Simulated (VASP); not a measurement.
# Cu3Pd (P4/mmm) in VASP: further runs

Runs on Cu3Pd. Level: PBEsol. Tasks: electric field gradients.

Everything below comes from runs of VASP 6.6.1. Logs are shortened: lines on timing, memory, paths and dates and some standing lists are left out, and cuts for length are marked.

**1. The cell of the first run**

It takes space group P4/mmm (No. 123, tetragonal). The conventional cell has a = 3.647 Å, b = 3.647 Å, c = 3.610 Å, α = 90.00°, β = 90.00°, γ = 90.00°. Within 3.4 Å of Cu (site symmetry mmm) lie 8 Cu at 2.57 to 2.58 Å and 4 Pd at 2.57 Å. Cu (site symmetry 4/mmm) has 8 Cu at 2.57 Å and 4 Pd at 2.58 Å within 3.4 Å. Within 3.4 Å of Pd (site symmetry 4/mmm) lie 12 Cu at 2.57 to 2.58 Å.

**2. Electric field gradients, PBEsol (12.00 Å³/atom)**

The input, INCAR:

```
PREC = Accurate
ENCUT = 520
EDIFF = 1E-8
ISMEAR = -1
SIGMA = 0.05
LREAL = False
LASPH = True
NELM = 100
ALGO = Normal
ISIF = 2
LWAVE = False
LCHARG = False
GGA = PS
LEFG = True
NBANDS = 30
```

The input, KPOINTS:

```
regular mesh
0
Gamma
  11 11 11
```

The input, POSCAR:

```
Cu3Pd
1.0
    3.6470344155      0.0000000000      0.0000000000
    0.0000000000      3.6470344155      0.0000000000
    0.0000000000      0.0000000000      3.6095479920
Cu Pd
3 1
Direct
    0.0000000000      0.5000000000      0.5000000000
    0.5000000000      0.0000000000      0.5000000000
    0.5000000000      0.5000000000      0.0000000000
    0.0000000000      0.0000000000      0.0000000000
```

Potentials or basis: VASP PAW PBE potentials, release 64 (Cu, Pd).

Command:

```bash
> cat potpaw_PBE.64/Cu/POTCAR potpaw_PBE.64/Pd/POTCAR > POTCAR
> mpirun -np 1 vasp_std > vasp.out
```

OUTCAR:

```text
PREC = Accurate
   ENCUT = 520
   EDIFF = 1E-8
   ISMEAR = -1
   LREAL = False
   LASPH = True
   NELM = 100
   ISIF = 2
   GGA = PS

 ion  position               nearest neighbor table
   1  0.000  0.500  0.500-   3 2.57   4 2.57   3 2.57   4 2.57   4 2.57   4 2.57   3 2.57   3 2.57
                             2 2.58   2 2.58   2 2.58   2 2.58
   2  0.500  0.000  0.500-   3 2.57   4 2.57   3 2.57   4 2.57   3 2.57   3 2.57   4 2.57   4 2.57
                             1 2.58   1 2.58   1 2.58   1 2.58
   3  0.500  0.500  0.000-   1 2.57   2 2.57   1 2.57   2 2.57   2 2.57   2 2.57   1 2.57   1 2.57
                             4 2.58   4 2.58   4 2.58   4 2.58
   4  0.000  0.000  0.000-   1 2.57   2 2.57   1 2.57   2 2.57   1 2.57   1 2.57   2 2.57   2 2.57
                             3 2.58   3 2.58   3 2.58   3 2.58

  LATTYP: Found a simple tetragonal cell.
 ALAT       =     3.6470344155
 C/A-ratio  =     0.9897213957

  Lattice vectors:

 A1 = (   3.6470344155,   0.0000000000,   0.0000000000)
 A2 = (   0.0000000000,   3.6470344155,   0.0000000000)
 A3 = (   0.0000000000,   0.0000000000,   3.6095479920)

Analysis of symmetry for initial positions (statically):
=====================================================================
 Subroutine PRICEL returns:
 Original cell was already a primitive cell.

 Routine SETGRP: Setting up the symmetry group for a
 simple tetragonal supercell.

 Subroutine GETGRP returns: Found 16 space group operations
 (whereof 16 operations were pure point group operations)
 out of a pool of 16 trial point group operations.

The static configuration has the point symmetry D_4h.

Analysis of symmetry for dynamics (positions and initial velocities):
=====================================================================
 Subroutine PRICEL returns:
 Original cell was already a primitive cell.

 Routine SETGRP: Setting up the symmetry group for a
 simple tetragonal supercell.

 Subroutine GETGRP returns: Found 16 space group operations
 (whereof 16 operations were pure point group operations)
 out of a pool of 16 trial point group operations.

The dynamic configuration has the point symmetry D_4h.

 Subroutine INISYM returns: Found 16 space group operations
 (whereof 16 operations are pure point group operations),
 and found     1 'primitive' translations

----------------------------------------------------------------------------------------

                                     Primitive cell

  volume of cell :      48.0101

  direct lattice vectors                    reciprocal lattice vectors
     3.647034415  0.000000000  0.000000000     0.274195383  0.000000000  0.000000000
     0.000000000  3.647034415  0.000000000     0.000000000  0.274195383  0.000000000
     0.000000000  0.000000000  3.609547992     0.000000000  0.000000000  0.277042999

  length of vectors
     3.647034415  3.647034415  3.609547992     0.274195383  0.274195383  0.277042999

  position of ions in fractional coordinates (direct lattice)
     0.000000000  0.500000000  0.500000000
     0.500000000  0.000000000  0.500000000
     0.500000000  0.500000000  0.000000000
     0.000000000  0.000000000  0.000000000

  ion indices of the primitive-cell ions
   primitive index   ion index
                 1           1
                 2           2
                 3           3
                 4           4

----------------------------------------------------------------------------------------

 KPOINTS: regular mesh

Automatic generation of k-mesh.
 Grid dimensions read from file:
 generate k-points for:   11   11   11

 Generating k-lattice:

  Cartesian coordinates                     Fractional coordinates (reciprocal lattice)
     0.024926853  0.000000000  0.000000000     0.090909091  0.000000000  0.000000000
     0.000000000  0.024926853  0.000000000     0.000000000  0.090909091  0.000000000
     0.000000000  0.000000000  0.025185727     0.000000000  0.000000000  0.090909091

  Length of vectors
     0.024926853  0.024926853  0.025185727

  Shift w.r.t. Gamma in fractional coordinates (k-lattice)
     0.000000000  0.000000000  0.000000000

 Subroutine IBZKPT returns following result:
 ===========================================

 Found    126 irreducible k-points:

 Following reciprocal coordinates:
            Coordinates               Weight
  0.000000  0.000000  0.000000      1.000000
  0.090909  0.000000  0.000000      4.000000
  0.181818  0.000000  0.000000      4.000000
  0.272727  0.000000  0.000000      4.000000
  0.363636  0.000000  0.000000      4.000000
  0.454545  0.000000  0.000000      4.000000
[... 16 lines left out ...]
  0.090909  0.000000  0.090909      8.000000
  0.181818  0.000000  0.090909      8.000000
 [... further k-points ...]
   k-points           NKPTS =    126   k-points in BZ     NKDIM =    126   number of bands    NBANDS=     30
   number of dos      NEDOS =    301   number of ions     NIONS =      4
   total plane-waves  NPLWV =  21952
   dimension x,y,z NGX =    28 NGY =   28 NGZ =   28
   dimension x,y,z NGXF=    56 NGYF=   56 NGZF=   56
   ions per type =               3   1
   NGX,Y,Z   is equivalent  to a cutoff of  12.76, 12.76, 12.90 a.u.
   NGXF,Y,Z  is equivalent  to a cutoff of  25.53, 25.53, 25.79 a.u.
 SYSTEM =  unknown system
   PREC   = accura    normal or accurate (medium, high low for compatibility)
   ISTART =      0    job   : 0-new  1-cont  2-samecut
   ICHARG =      2    charge: 1-file 2-atom 10-const
   ISPIN  =      1    spin polarized calculation?
   LNONCOLLINEAR =      F non collinear calculations
   LSORBIT =      F    spin-orbit coupling
   LASPH  =      T    aspherical Exc in radial PAW
   ENCUT  =  520.0 eV  38.22 Ry    6.18 a.u.   6.78  6.78  6.71*2*pi/ulx,y,z
   NELM   =    100;   NELMIN=  2; NELMDL= -5     # of ELM steps
   EDIFF  = 0.1E-07   stopping-criterion for ELM
   LREAL  =      F    real-space projection
   EDIFFG = 0.1E-06   stopping-criterion for IOM
   NSW    =      0    number of steps for IOM
   IBRION =     -1    ionic relax: 0-MD 1-quasi-New 2-CG
   NFREE  =      0    steps in history (QN), initial steepest desc. (CG)
   ISIF   =      2    stress and relaxation
   ISYM   =      2    0-nonsym 1-usesym 2-fastsym
   POTIM  = 0.5000    time-step for ionic-motion
   TEBEG  =    0.0;   TEEND  =   0.0 temperature during run
   PSTRESS=    0.0 pullay stress
   NELECT =      43.0000    total number of electrons
   NUPDOWN=      -1.0000    fix difference up-down
   EMIN   =  10.00;   EMAX   =-10.00  energy-range for DOS
   EFERMI =   0.00;   METHOD = LEGACY
   ISMEAR =    -1;   SIGMA  =   0.05  broadening in eV -4-tet -1-fermi 0-gaus
   EFERMI_NEDOS =   21; number of points for ismear=-14 and -15
   IALGO  =     38    algorithm
   IMIX   =      4    mixing-type and parameters
     AMIX     =   0.40;   BMIX     =  1.00
     AMIX_MAG =   1.60;   BMIX_MAG =  1.00
  volume/ion in A,a.u.               =      12.00        81.00
  Fermi-wavevector in a.u.,A,eV,Ry     =   1.578048  2.982078 33.881699  2.490235
  Thomas-Fermi vector in A             =   2.678638
   LORBIT       =      0    0 simple, 1 ext, 2 COOP (PROOUT), +10 PAW based schemes
   GGA     = PS    functional components
   LHFCALC =     F    Hartree Fock is set to
   AEXX    =    0.0000 exact exchange contribution
   IVDW    =     0    specifies the selected vdW correction
   LEPSILON=     F    determine dielectric tensor
   LRPA    =     F    only Hartree local field effects (RPA)
 non-spin polarized calculation
  energy-cutoff  :      520.00
  volume of cell :       48.01
 maximum number of plane-waves:      1316
 NGX is ok and might be reduce to    28
   NGX = 13   NGY = 13   NGZ = 13

 number of electron      42.9999994 magnetization

 Free energy of the ion-electron system (eV)
  ---------------------------------------------------
  ext. energy  EPLUGINS =         0.00000000
  ---------------------------------------------------
  free energy    TOTEN  =       -19.27130635 eV

  energy without entropy =      -19.25851474  energy(sigma->0) =      -19.26491055

 E-fermi :   8.5087     XC(G=0): -13.2969

 val. band max:        8.4918096604   @ k =   0.2727   0.0909   0.0909
 cond. band min:       8.5305866251   @ k =   0.4545   0.3636   0.3636
 fundamental gap:      0.0387769647
 Fermi energy:         8.5087457487

 k-point     1 :       0.0000    0.0000    0.0000
  band No.  band energies     occupation
      1      -0.4581      2.00000
      2       3.0738      2.00000
      3       3.0781      2.00000
      4       3.8596      2.00000
      5       3.8655      2.00000
      6       3.8655      2.00000
[... 22 lines left out ...]
     29      20.8386      0.00000
     30      20.9534      0.00000

 k-point     2 :       0.0909    0.0000    0.0000
  band No.  band energies     occupation
      1      -0.3547      2.00000
      2       3.1186      2.00000
      3       3.1273      2.00000
      4       3.8958      2.00000
      5       3.8960      2.00000
      6       3.9031      2.00000
[... 22 lines left out ...]
     29      20.7199      0.00000
     30      20.8656      0.00000

 k-point     3 :       0.1818    0.0000    0.0000
  band No.  band energies     occupation
      1      -0.0489      2.00000
      2       3.2226      2.00000
      3       3.2685      2.00000
      4       3.9846      2.00000
      5       4.0041      2.00000
      6       4.0157      2.00000
[... 22 lines left out ...]
     29      20.1599      0.00000
     30      20.2964      0.00000

 k-point     4 :       0.2727    0.0000    0.0000
  band No.  band energies     occupation
      1       0.4457      2.00000
      2       3.2828      2.00000
      3       3.4740      2.00000
      4       4.1221      2.00000
      5       4.1832      2.00000
      6       4.2016      2.00000
[... 616 lines left out ...]
     29      20.7796      0.00000
     30      20.7796      0.00000

 k-point    23 :       0.0909    0.0000    0.0909
  band No.  band energies     occupation
      1      -0.2501      2.00000
      2       3.1702      2.00000
      3       3.1748      2.00000
      4       3.9163      2.00000
      5       3.9374      2.00000
      6       3.9419      2.00000
[... 22 lines left out ...]
     29      20.7400      0.00000
     30      20.9307      0.00000

 k-point    24 :       0.1818    0.0000    0.0909
  band No.  band energies     occupation
      1       0.0531      2.00000
      2       3.2776      2.00000
      3       3.3152      2.00000
      4       4.0000      2.00000
      5       4.0445      2.00000
      6       4.0510      2.00000
[... 22 lines left out ...]
     29      20.2373      0.00000
     30      20.6140      0.00000

 [... further k-points ...]

------------------------ aborting loop because EDIFF is reached ----------------------------------------

  FORCE on cell =-STRESS in cart. coord.  units (eV):
  Direction    XX          YY          ZZ          XY          YZ          ZX
  --------------------------------------------------------------------------------------
  -------------------------------------------------------------------------------------
  Total        0.9901518      0.9901518      1.1916794      0.0000000     -0.0000000      0.0000000
  in kB       33.0430265     33.0430265     39.7683423      0.0000000     -0.0000000      0.0000000
  external PRESSURE =      35.2847985 kB  Pullay stress =       0.0000000 kB

 VOLUME and BASIS-vectors are now :
 -----------------------------------------------------------------------------
  energy-cutoff  :      520.00
  volume of cell :       48.01
      direct lattice vectors                 reciprocal lattice vectors
     3.647034415  0.000000000  0.000000000     0.274195383  0.000000000  0.000000000
     0.000000000  3.647034415  0.000000000     0.000000000  0.274195383  0.000000000
     0.000000000  0.000000000  3.609547992     0.000000000  0.000000000  0.277042999

 POSITION                                       TOTAL-FORCE (eV/Angst)
 -----------------------------------------------------------------------------------
      0.00000      1.82352      1.80477         0.000000      0.000000      0.000000
      1.82352      0.00000      1.80477         0.000000      0.000000      0.000000
      1.82352      1.82352      0.00000         0.000000      0.000000      0.000000
      0.00000      0.00000      0.00000         0.000000      0.000000      0.000000
 -----------------------------------------------------------------------------------
    total drift:                                0.000000      0.000000      0.000000

  FREE ENERGIE OF THE ION-ELECTRON SYSTEM (eV)
  ---------------------------------------------------
  free  energy   TOTEN  =       -19.2713063540 eV

  energy  without entropy=      -19.2585147398  energy(sigma->0) =      -19.26491055

 Electric field gradients (V/A^2)
---------------------------------------------------------------------
 ion       V_xx      V_yy      V_zz      V_xy      V_xz      V_yz
---------------------------------------------------------------------
   1      29.010   -14.664   -14.346     0.000     0.000     0.000
   2     -14.664    29.010   -14.346     0.000     0.000    -0.000
   3     -13.999   -13.999    27.998     0.000    -0.000    -0.000
   4       0.303     0.303    -0.606     0.000     0.000     0.000
---------------------------------------------------------------------

 Electric field gradients after diagonalization (V/A^2)
 (convention: |V_zz| > |V_xx| > |V_yy|)
----------------------------------------------------------------------
 ion       V_xx      V_yy      V_zz     asymmetry (V_yy - V_xx)/ V_zz
----------------------------------------------------------------------
   1     -14.664   -14.346    29.010       0.011
   2     -14.664   -14.346    29.010       0.011
   3     -13.999   -13.999    27.998       0.000
   4       0.303     0.303    -0.606       0.000
----------------------------------------------------------------------

           NMR quadrupolar parameters

 Cq : quadrupolar parameter    Cq=e*Q*V_zz/h
 eta: asymmetry parameters     (V_yy - V_xx)/ V_zz
 Q  : nuclear electric quadrupole moment in mb (millibarn)
----------------------------------------------------------------------
 ion       Cq(MHz)       eta       Q (mb)
----------------------------------------------------------------------
   1       0.070       0.011       1.000
   2       0.070       0.011       1.000
   3       0.068       0.000       1.000
   4      -0.001       0.000       1.000
----------------------------------------------------------------------
```

It took 2 min on 1 thread of Intel Xeon Platinum 8488C (Sapphire Rapids), shared host; peak memory 0.28 GiB.

What came out:

```yaml
Free_energy: -19.2713 eV
Pressure: 3.5 GPa
Band_gap_on_the_k_mesh: zero (an odd number of electrons rules out a gap without spin polarisation)
Largest_electric_field_gradient_by_atom: Cu +29.0, +28.0 (each value once); Pd -0.6 V/Å²
```

Stress tensor (GPa, compression positive):
```
3.30 0.00 0.00
0.00 3.30 0.00
0.00 0.00 3.98
```

Levels at points of the mesh, in eV from the Fermi level:
```tsv
k point	band 17	band 18	band 19	band 20	band 21	band 22	band 23	band 24	band 25	band 26
(0.00, 0.00, 0.00)	-0.84	-0.83	-0.41	-0.36	-0.36	1.98	1.98	2.20	8.52	8.66
```

Electric field gradients, principal values (V/Å²):
| atom | least | middle | greatest (by size) |
| --- | --- | --- | --- |
| 1 Cu | -14.346 | -14.664 | 29.010 |
| 2 Cu | -14.346 | -14.664 | 29.010 |
| 3 Cu | -13.999 | -13.999 | 27.998 |
| 4 Pd | 0.303 | 0.303 | -0.606 |

Caveat: the cell stands under pressure; without QUAD_EFG the Cq values of the log hold for a quadrupole moment of 1 mb, not for the nuclei; the PAW data sets were made with another functional, which shifts forces and pressure a little.

[end of part 1 of 3]

The gap in the log of VASP goes by the Fermi energy; the results here count the filled bands.